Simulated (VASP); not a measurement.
# TlBi2 (P6/mmm) in VASP: notebook, part 2 of 2

VASP 6.6.1. The steps go on from the part before.

### Step 4. Single point, PBEsol (28.72 Å³/atom)

This run uses another cell than the first one, of 28.72 Å³/atom.

Contents of INCAR:

```
  ALGO = Fast
  EDIFF = 1E-6
  ENCUT = 520
  GGA = PS
  ISIF = 2
  ISMEAR = 0
  LASPH = T
  LCHARG = T
  LELF = T
  LREAL = F
  LVHAR = T
  LWAVE = F
  NBANDS = 28
  NELM = 60
  PREC = Accurate
  SIGMA = 0.1
```

Contents of KPOINTS:

```
k-points
0
Gamma
  12 12 12
```

Contents of POSCAR:

```
TlBi2
1.0
    5.5166166253      0.0000000000      0.0000000000
   -2.7583083126      4.7775301404      0.0000000000
    0.0000000000      0.0000000000      3.2694781391
Tl Bi
1 2
Direct
    0.0000000000      0.0000000000      0.0000000000
    0.6666666667      0.3333333333      0.5000000000
    0.3333333333      0.6666666667      0.5000000000
```

Started as:

```
cat potpaw_PBE.64/Tl_d/POTCAR potpaw_PBE.64/Bi_d/POTCAR > POTCAR
mpirun -np 1 vasp_std > vasp.out
```

It took 4.9 min on 1 thread of AMD EPYC 7R43 (Zen 3), shared host; peak memory 0.37 GiB.

Results (log left out):

```yaml
Free_energy: -11.2613 eV
Pressure: 3.4 GPa
Band_gap_on_the_k_mesh: zero (an odd number of electrons rules out a gap without spin polarisation)
```

Levels at points of the mesh, in eV from the Fermi level:
| k point | band 18 | band 19 | band 20 | band 21 | band 22 | band 23 | band 24 | band 25 | band 26 | band 27 |
| --- | --- | --- | --- | --- | --- | --- | --- | --- | --- | --- |
| (0.00, 0.00, 0.00) | -6.12 | -3.53 | -3.53 | -2.25 | -2.25 | 2.44 | 6.19 | 6.90 | 7.28 | 7.28 |
| (0.50, 0.00, 0.00) | -7.56 | -5.02 | -0.38 | -0.01 | 1.97 | 2.98 | 3.61 | 3.72 | 4.51 | 7.37 |
| (0.00, 0.00, 0.50) | -6.59 | -2.02 | -1.91 | -1.91 | -1.90 | -0.43 | 1.57 | 1.57 | 1.93 | 1.93 |
| (0.50, 0.00, 0.50) | -5.11 | -4.72 | -2.91 | -2.68 | -2.45 | 1.11 | 2.53 | 2.74 | 3.68 | 4.75 |

Caveat: the cell stands under pressure; the PAW data sets were made with another functional, which shifts forces and pressure a little; spin-orbit coupling is left out, which moves the levels of the heavy elements.

### Step 5. Single point, PBEsol (29.64 Å³/atom)

This run uses another cell than the first one, of 29.64 Å³/atom.

Contents of INCAR:

```
ALGO     = Fast           # electronic algorithm
EDIFF    = 1E-6           # SCF threshold, eV
ENCUT    = 520            # plane-wave cutoff, eV
GGA      = PS             # functional
ISIF     = 2              # what is computed and relaxed
ISMEAR   = 0              # smearing method
LASPH    = T              # aspherical terms in the spheres
LCHARG   = F              # write CHGCAR
LREAL    = F              # projectors in reciprocal space
LWAVE    = F              # write WAVECAR
NBANDS   = 28             # bands
NELM     = 100            # most SCF steps
PREC     = Accurate       # precision mode
SIGMA    = 0.1            # smearing width, eV
```

KPOINTS is that of step 4.

Contents of POSCAR:

```
TlBi2
1.0
    5.5695320170      0.0000000000      0.0000000000
   -2.7847660085      4.8233562139      0.0000000000
    0.0000000000      0.0000000000      3.3100192279
Tl Bi
1 2
Direct
    0.0000000000      0.0000000000      0.0000000000
    0.6666666667      0.3333333333      0.5000000000
    0.3333333333      0.6666666667      0.5000000000
```

Started as:

```
cat potpaw_PBE.64/Tl_d/POTCAR potpaw_PBE.64/Bi_d/POTCAR > POTCAR
mpirun -np 1 vasp_std > vasp.out
```

Run time: 5.1 min. Hardware: 1 thread of AMD EPYC 7R43 (Zen 3), shared host; peak memory 0.4 GiB.

Results (log left out):

```
Free energy            : -11.3039 eV
Pressure               : 1.5 GPa
Band gap on the k mesh : zero (an odd number of electrons rules out a gap without spin polarisation)
```

Stress tensor (GPa, compression positive):
```
1.53 0.00 0.00
0.00 1.53 0.00
0.00 0.00 1.42
```

Levels at points of the mesh, in eV from the Fermi level:
| k point | band 20 | band 21 | band 22 | band 23 | band 24 | band 25 |
| --- | --- | --- | --- | --- | --- | --- |
| (0.00, 0.00, 0.00) | -3.41 | -2.12 | -2.12 | 2.34 | 5.90 | 6.75 |
| (0.50, 0.00, 0.00) | -0.41 | -0.01 | 1.95 | 2.98 | 3.55 | 3.56 |
| (0.00, 0.00, 0.50) | -1.92 | -1.85 | -1.85 | -0.39 | 1.53 | 1.53 |
| (0.50, 0.00, 0.50) | -2.82 | -2.60 | -2.39 | 1.16 | 2.46 | 2.61 |

Caveat: the PAW data sets were made with another functional, which shifts forces and pressure a little; spin-orbit coupling is left out, which moves the levels of the heavy elements.

### Step 6. Single point, PBEsol

This run uses another cell than the first one, of 30.56 Å³/atom.

Contents of INCAR:

```
SYSTEM = TlBi2
ALGO = Fast ; EDIFF = 1E-6
ENCUT = 520 ; GGA = PS
ISIF = 2 ; ISMEAR = 0
LASPH = .TRUE. ; LCHARG = .FALSE.
LREAL = .FALSE. ; LWAVE = .FALSE.
NBANDS = 28 ; NELM = 60
PREC = Accurate ; SIGMA = 0.1
```

Contents of KPOINTS:

```
k-points
0
G
  12 12 12
  0 0 0
```

Contents of POSCAR:

```
TlBi2
1.0
    5.6263679018      0.0000000000      0.0000000000
   -2.8131839509      4.8725775340      0.0000000000
    0.0000000000      0.0000000000      3.3437972673
Tl Bi
1 2
Direct
    0.0000000000      0.0000000000      0.0000000000
    0.6666666667      0.3333333333      0.5000000000
    0.3333333333      0.6666666667      0.5000000000
```

Potentials or basis: VASP PAW PBE potentials, release 64 (Tl_d, Bi_d).

Started as:

```
cat potpaw_PBE.64/Tl_d/POTCAR potpaw_PBE.64/Bi_d/POTCAR > POTCAR
mpirun -np 1 vasp_std > vasp.out
```

Wall time 4.8 min (1 thread of AMD EPYC 7R43 (Zen 3), shared host); peak memory 0.39 GiB.

It converged, with:

```yaml
Free_energy: -11.3170 eV
Pressure: -0.1 GPa
Band_gap_on_the_k_mesh: zero (an odd number of electrons rules out a gap without spin polarisation)
```

Levels at points of the mesh, in eV from the Fermi level:
```csv
k point,band 20,band 21,band 22,band 23,band 24,band 25
"(0.00, 0.00, 0.00)",-3.30,-2.02,-2.02,2.29,5.67,6.65
"(0.50, 0.00, 0.00)",-0.46,-0.04,1.91,2.96,3.45,3.47
"(0.00, 0.00, 0.50)",-1.84,-1.79,-1.79,-0.36,1.50,1.50
"(0.50, 0.00, 0.50)",-2.74,-2.54,-2.32,1.21,2.39,2.47
```

Caveat: the PAW data sets were made with another functional, which shifts forces and pressure a little; spin-orbit coupling is left out, which moves the levels of the heavy elements.

### Step 7. The runs side by side

| cell | further INCAR settings | gap on the mesh (eV) | pressure (GPa) |
| --- | --- | --- | --- |
| a = 5.397, b = 5.397, c = 3.198 Å, angles 90.0, 90.0, 120.0°, 3 atoms | ALGO = Fast; EDIFF = 1e-06; NBANDS = 28 | none | 8.3 |
| a = 5.457, b = 5.457, c = 3.234 Å, angles 90.0, 90.0, 120.0°, 3 atoms | ALGO = Fast; EDIFF = 1e-07; NBANDS = 28 | none | 5.6 |
| a = 5.517, b = 5.517, c = 3.269 Å, angles 90.0, 90.0, 120.0°, 3 atoms | ALGO = Fast; EDIFF = 1e-06; NBANDS = 28 | none | 3.4 |
| a = 5.570, b = 5.570, c = 3.310 Å, angles 90.0, 90.0, 120.0°, 3 atoms | ALGO = Fast; EDIFF = 1e-06; NBANDS = 28 | none | 1.5 |
| a = 5.626, b = 5.626, c = 3.344 Å, angles 90.0, 90.0, 120.0°, 3 atoms | ALGO = Fast; EDIFF = 1e-06; NBANDS = 28 | none | -0.1 |

Alike in all rows: task single point; level PBEsol; potentials or basis VASP PAW PBE potentials, release 64 (Tl_d, Bi_d); no spin polarisation; k mesh 12 × 12 × 12; cutoff (eV) 520; smearing gaussian 0.1 eV.

Caveats: the PAW data sets were made with another functional, which shifts forces and pressure a little; spin-orbit coupling is left out, which moves the levels of the heavy elements; the cell stands under pressure (at least some runs).

Absolute energies hang on the potentials; compare differences alone.
